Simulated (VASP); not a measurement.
# ZnCo3C (Pm-3m) in VASP: a series of runs

ZnCo3C is run at these levels: PBEsol; tasks: single point.

All numbers are computed with VASP 6.6.1; they aren't measurements. Logs are shortened: lines on timing, memory, paths and dates and some standing lists are left out, and cuts for length are marked.

## (1) The cell of the first run

Symmetry: Pm-3m, No. 221, cubic system. The conventional cell has a = 3.727 Å, b = 3.727 Å, c = 3.727 Å, α = 90.00°, β = 90.00°, γ = 90.00°. Within 3.5 Å of Zn (site symmetry m-3m) lie 12 Co at 2.64 Å and 8 C at 3.23 Å. Within 2.5 Å of Co (site symmetry 4/mmm) lie 2 C at 1.86 Å. C (site symmetry m-3m) has 6 Co at 1.86 Å within 2.5 Å.

## (2) Single point, PBEsol, collinear spin, ferromagnetic start

INCAR

```
ALGO = Normal
EDIFF = 1E-6
ENCUT = 520
GGA = PS
ISIF = 2
ISMEAR = -1
ISPIN = 2
LASPH = T
LCHARG = F
LMAXMIX = 4
LORBIT = 11
LREAL = F
LWAVE = F
MAGMOM = 0 3.2 3.2 3.2 0
NBANDS = 34
NELM = 150
PREC = Accurate
SIGMA = 0.2
```

KPOINTS

```
k-points
0
Gamma
  6 6 6
```

POSCAR

```
ZnCo3C
1.0
    3.7269543600      0.0000000000      0.0000000000
    0.0000000000      3.7269543600      0.0000000000
    0.0000000000      0.0000000000      3.7269543600
Zn Co C
1 3 1
Direct
    0.0000000000      0.0000000000      0.0000000000
    0.0000000000      0.5000000000      0.5000000000
    0.5000000000      0.5000000000      0.0000000000
    0.5000000000      0.0000000000      0.5000000000
    0.5000000000      0.5000000000      0.5000000000
```

Potentials or basis: VASP PAW PBE potentials, release 64 (Zn, Co, C).

Started as:

```bash
> cat potpaw_PBE.64/Zn/POTCAR potpaw_PBE.64/Co/POTCAR potpaw_PBE.64/C/POTCAR > POTCAR
> mpirun -np 1 vasp_std > vasp.out
```

OUTCAR:

```text
EDIFF = 1E-6
   ENCUT = 520
   GGA = PS
   ISIF = 2
   ISMEAR = -1
   ISPIN = 2
   LASPH = T
   LORBIT = 11
   LREAL = F
   NELM = 150
   PREC = Accurate

 ion  position               nearest neighbor table
   1  0.000  0.000  0.000-   2 2.64   3 2.64   4 2.64   2 2.64   4 2.64   2 2.64   3 2.64   2 2.64
                             3 2.64   4 2.64   4 2.64   3 2.64
   2  0.000  0.500  0.500-   5 1.86   5 1.86   4 2.64   1 2.64   1 2.64   3 2.64   1 2.64   4 2.64
                             1 2.64   3 2.64   4 2.64   3 2.64   3 2.64   4 2.64
   3  0.500  0.500  0.000-   5 1.86   5 1.86   4 2.64   1 2.64   2 2.64   4 2.64   2 2.64   1 2.64
                             4 2.64   4 2.64   1 2.64   2 2.64   2 2.64   1 2.64
   4  0.500  0.000  0.500-   5 1.86   5 1.86   3 2.64   1 2.64   1 2.64   3 2.64   2 2.64   3 2.64
                             2 2.64   3 2.64   1 2.64   2 2.64   1 2.64   2 2.64
   5  0.500  0.500  0.500-   2 1.86   3 1.86   4 1.86   3 1.86   4 1.86   2 1.86

  LATTYP: Found a simple cubic cell.
 ALAT       =     3.7269543600

  Lattice vectors:

 A1 = (   3.7269543600,   0.0000000000,   0.0000000000)
 A2 = (   0.0000000000,   3.7269543600,   0.0000000000)
 A3 = (   0.0000000000,   0.0000000000,   3.7269543600)

Analysis of symmetry for initial positions (statically):
=====================================================================
 Subroutine PRICEL returns:
 Original cell was already a primitive cell.

 Routine SETGRP: Setting up the symmetry group for a
 simple cubic supercell.

 Subroutine GETGRP returns: Found 48 space group operations
 (whereof 48 operations were pure point group operations)
 out of a pool of 48 trial point group operations.

The static configuration has the point symmetry O_h .

Analysis of symmetry for dynamics (positions and initial velocities):
=====================================================================
 Subroutine PRICEL returns:
 Original cell was already a primitive cell.

 Routine SETGRP: Setting up the symmetry group for a
 simple cubic supercell.

 Subroutine GETGRP returns: Found 48 space group operations
 (whereof 48 operations were pure point group operations)
 out of a pool of 48 trial point group operations.

The dynamic configuration has the point symmetry O_h .

Analysis of structural, dynamic, and magnetic symmetry:
=====================================================================
 Subroutine PRICEL returns:
 Original cell was already a primitive cell.

 Routine SETGRP: Setting up the symmetry group for a
 simple cubic supercell.

 Subroutine GETGRP returns: Found 48 space group operations
 (whereof 48 operations were pure point group operations)
 out of a pool of 48 trial point group operations.

The overall configuration has the point symmetry O_h .

 Subroutine INISYM returns: Found 48 space group operations
 (whereof 48 operations are pure point group operations),
 and found     1 'primitive' translations

----------------------------------------------------------------------------------------

                                     Primitive cell

  volume of cell :      51.7681

  direct lattice vectors                    reciprocal lattice vectors
     3.726954360  0.000000000  0.000000000     0.268315601  0.000000000  0.000000000
     0.000000000  3.726954360  0.000000000     0.000000000  0.268315601  0.000000000
     0.000000000  0.000000000  3.726954360     0.000000000  0.000000000  0.268315601

  length of vectors
     3.726954360  3.726954360  3.726954360     0.268315601  0.268315601  0.268315601

  position of ions in fractional coordinates (direct lattice)
     0.000000000  0.000000000  0.000000000
     0.000000000  0.500000000  0.500000000
     0.500000000  0.500000000  0.000000000
     0.500000000  0.000000000  0.500000000
     0.500000000  0.500000000  0.500000000

  ion indices of the primitive-cell ions
   primitive index   ion index
                 1           1
                 2           2
                 3           3
                 4           4
                 5           5

----------------------------------------------------------------------------------------
[... 29 lines left out ...]
  0.333333  0.000000  0.000000      6.000000
  0.500000  0.000000  0.000000      3.000000
  0.166667  0.166667  0.000000     12.000000
  0.333333  0.166667  0.000000     24.000000
[... 12 lines left out ...]
  0.500000  0.500000  0.333333      6.000000
  0.500000  0.500000  0.500000      1.000000
   k-points           NKPTS =     20   k-points in BZ     NKDIM =     20   number of bands    NBANDS=     34
   number of dos      NEDOS =    301   number of ions     NIONS =      5
   total plane-waves  NPLWV =  21952
   dimension x,y,z NGX =    28 NGY =   28 NGZ =   28
   dimension x,y,z NGXF=    56 NGYF=   56 NGZF=   56
   ions per type =               1   3   1
   NGX,Y,Z   is equivalent  to a cutoff of  12.49, 12.49, 12.49 a.u.
   NGXF,Y,Z  is equivalent  to a cutoff of  24.98, 24.98, 24.98 a.u.
 SYSTEM =  unknown system
   PREC   = accura    normal or accurate (medium, high low for compatibility)
   ISTART =      0    job   : 0-new  1-cont  2-samecut
   ICHARG =      2    charge: 1-file 2-atom 10-const
   ISPIN  =      2    spin polarized calculation?
   LNONCOLLINEAR =      F non collinear calculations
   LSORBIT =      F    spin-orbit coupling
   LASPH  =      T    aspherical Exc in radial PAW
   ENCUT  =  520.0 eV  38.22 Ry    6.18 a.u.   6.93  6.93  6.93*2*pi/ulx,y,z
   NELM   =    150;   NELMIN=  2; NELMDL= -5     # of ELM steps
   EDIFF  = 0.1E-05   stopping-criterion for ELM
   LREAL  =      F    real-space projection
   EDIFFG = 0.1E-04   stopping-criterion for IOM
   NSW    =      0    number of steps for IOM
   IBRION =     -1    ionic relax: 0-MD 1-quasi-New 2-CG
   NFREE  =      0    steps in history (QN), initial steepest desc. (CG)
   ISIF   =      2    stress and relaxation
   ISYM   =      2    0-nonsym 1-usesym 2-fastsym
   POTIM  = 0.5000    time-step for ionic-motion
   TEBEG  =    0.0;   TEEND  =   0.0 temperature during run
   PSTRESS=    0.0 pullay stress
   NELECT =      43.0000    total number of electrons
   NUPDOWN=      -1.0000    fix difference up-down
   EMIN   =  10.00;   EMAX   =-10.00  energy-range for DOS
   EFERMI =   0.00;   METHOD = LEGACY
   ISMEAR =    -1;   SIGMA  =   0.20  broadening in eV -4-tet -1-fermi 0-gaus
   EFERMI_NEDOS =   21; number of points for ismear=-14 and -15
   IALGO  =     38    algorithm
   IMIX   =      4    mixing-type and parameters
     AMIX     =   0.40;   BMIX     =  1.00
     AMIX_MAG =   1.60;   BMIX_MAG =  1.00
  volume/ion in A,a.u.               =      10.35        69.87
  Fermi-wavevector in a.u.,A,eV,Ry     =   1.538899  2.908098 32.221473  2.368211
  Thomas-Fermi vector in A             =   2.645203
   LORBIT       =     11    0 simple, 1 ext, 2 COOP (PROOUT), +10 PAW based schemes
   GGA     = PS    functional components
   LHFCALC =     F    Hartree Fock is set to
   AEXX    =    0.0000 exact exchange contribution
   IVDW    =     0    specifies the selected vdW correction
   LEPSILON=     F    determine dielectric tensor
   LRPA    =     F    only Hartree local field effects (RPA)
 spin polarized calculation
  energy-cutoff  :      520.00
  volume of cell :       51.77
 maximum number of plane-waves:      1412
 NGX is ok and might be reduce to    28
   NGX = 13   NGY = 13   NGZ = 13

 number of electron      43.0000020 magnetization       0.0062720

 Free energy of the ion-electron system (eV)
  ---------------------------------------------------
  ext. energy  EPLUGINS =         0.00000000
  ---------------------------------------------------
  free energy    TOTEN  =       -35.06487321 eV

  energy without entropy =      -34.39978911  energy(sigma->0) =      -34.73233116

 E-fermi :   8.0859     XC(G=0): -13.1961

 val. band max:        8.0626091467   @ k =   0.5000   0.0000   0.0000
 cond. band min:       8.0885113652   @ k =   0.5000   0.5000   0.5000
 fundamental gap:      0.0259022185
 Fermi energy:         8.0859349296

 spin component 1

 k-point     1 :       0.0000    0.0000    0.0000
  band No.  band energies     occupation
      1      -5.8003      1.00000
      2       0.8163      1.00000
      3       1.1391      1.00000
      4       1.1391      1.00000
      5       1.3374      1.00000
      6       1.3374      1.00000
[... 709 lines left out ...]
     32      21.8409      0.00000
     33      25.7686      0.00000
 Fermi energy:         8.0859349296

 spin component 2

 k-point     1 :       0.0000    0.0000    0.0000
  band No.  band energies     occupation
      1      -5.8003      1.00000
      2       0.8165      1.00000
      3       1.1392      1.00000
      4       1.1392      1.00000
      5       1.3374      1.00000
      6       1.3374      1.00000
[... 709 lines left out ...]
     32      21.8408      0.00000
     33      25.7685      0.00000
 [bands above 33 left out]

------------------------ aborting loop because EDIFF is reached ----------------------------------------

  FORCE on cell =-STRESS in cart. coord.  units (eV):
  Direction    XX          YY          ZZ          XY          YZ          ZX
  --------------------------------------------------------------------------------------
  -------------------------------------------------------------------------------------
  Total       -2.1695442     -2.1695442     -2.1695442      0.0000000     -0.0000000      0.0000000
  in kB      -67.1454910    -67.1454910    -67.1454910      0.0000000     -0.0000000      0.0000000
  external PRESSURE =     -67.1454910 kB  Pullay stress =       0.0000000 kB

 VOLUME and BASIS-vectors are now :
 -----------------------------------------------------------------------------
  energy-cutoff  :      520.00
  volume of cell :       51.77
      direct lattice vectors                 reciprocal lattice vectors
     3.726954360  0.000000000  0.000000000     0.268315601  0.000000000  0.000000000
     0.000000000  3.726954360  0.000000000     0.000000000  0.268315601  0.000000000
     0.000000000  0.000000000  3.726954360     0.000000000  0.000000000  0.268315601

 POSITION                                       TOTAL-FORCE (eV/Angst)
 -----------------------------------------------------------------------------------
      0.00000      0.00000      0.00000         0.000000      0.000000      0.000000
      0.00000      1.86348      1.86348         0.000000      0.000000      0.000000
      1.86348      1.86348      0.00000         0.000000      0.000000      0.000000
      1.86348      0.00000      1.86348         0.000000      0.000000      0.000000
      1.86348      1.86348      1.86348         0.000000      0.000000      0.000000
 -----------------------------------------------------------------------------------
    total drift:                                0.000000      0.000000      0.000000

  FREE ENERGIE OF THE ION-ELECTRON SYSTEM (eV)
  ---------------------------------------------------
  free  energy   TOTEN  =       -35.0648732063 eV

  energy  without entropy=      -34.3997891077  energy(sigma->0) =      -34.73233116

 total charge

# of ion       s       p       d       tot
------------------------------------------
    1        0.575   0.495   9.761  10.831
    2        0.433   0.606   7.455   8.494
    3        0.433   0.606   7.455   8.494
    4        0.433   0.606   7.455   8.494
    5        0.896   1.569   0.000   2.465
--------------------------------------------------
tot          2.771   3.881  32.125  38.777

 magnetization (x)

# of ion       s       p       d       tot
------------------------------------------
    1       -0.000  -0.000   0.000  -0.000
    2       -0.000  -0.000   0.002   0.002
    3       -0.000  -0.000   0.002   0.002
    4       -0.000  -0.000   0.002   0.002
    5       -0.000  -0.000   0.000  -0.000
--------------------------------------------------
tot         -0.000  -0.000   0.007   0.006
```

Wall time 90 s (1 thread of Oxide Virtual Turin-like, shared host); peak memory 0.17 GiB.

What came out:

```
Free energy                                           : -35.0649 eV
Pressure                                              : -6.7 GPa
Net moment                                            : 0.01 μB per cell
Valence electrons inside the program's atomic spheres : Zn 10.83; Co 8.49; C 2.46
```

Levels at points of the mesh, in eV from the Fermi level:
Spin up:
| k point | band 18 | band 19 | band 20 | band 21 | band 22 | band 23 | band 24 | band 25 | band 26 | band 27 |
| --- | --- | --- | --- | --- | --- | --- | --- | --- | --- | --- |
| (0.00, 0.00, 0.00) | -0.67 | -0.67 | -0.67 | -0.03 | -0.03 | -0.03 | 0.23 | 3.76 | 4.83 | 4.83 |
| (0.50, 0.00, 0.00) | -0.91 | -0.91 | -0.84 | -0.44 | -0.03 | 0.84 | 0.84 | 3.85 | 4.27 | 5.82 |
| (0.50, 0.50, 0.00) | -0.95 | -0.89 | -0.88 | -0.42 | 0.23 | 0.64 | 0.64 | 2.04 | 6.17 | 6.17 |
| (0.50, 0.50, 0.50) | -1.30 | -1.30 | -0.38 | -0.38 | 0.00 | 0.00 | 0.00 | 2.47 | 2.47 | 2.47 |
Spin down:
| k point | band 20 | band 21 | band 22 | band 23 | band 24 | band 25 |
| --- | --- | --- | --- | --- | --- | --- |
| (0.00, 0.00, 0.00) | -0.66 | -0.02 | -0.02 | -0.02 | 0.23 | 3.76 |
| (0.50, 0.00, 0.00) | -0.84 | -0.44 | -0.02 | 0.84 | 0.84 | 3.85 |
| (0.50, 0.50, 0.00) | -0.88 | -0.41 | 0.23 | 0.64 | 0.64 | 2.04 |
| (0.50, 0.50, 0.50) | -0.38 | -0.38 | 0.01 | 0.01 | 0.01 | 2.47 |

Caveat: the cell stands under tension; the moments typed at the start vanished in this run; the PAW data sets were made with another functional, which shifts forces and pressure a little.

(Continued in part 2 of 2.)
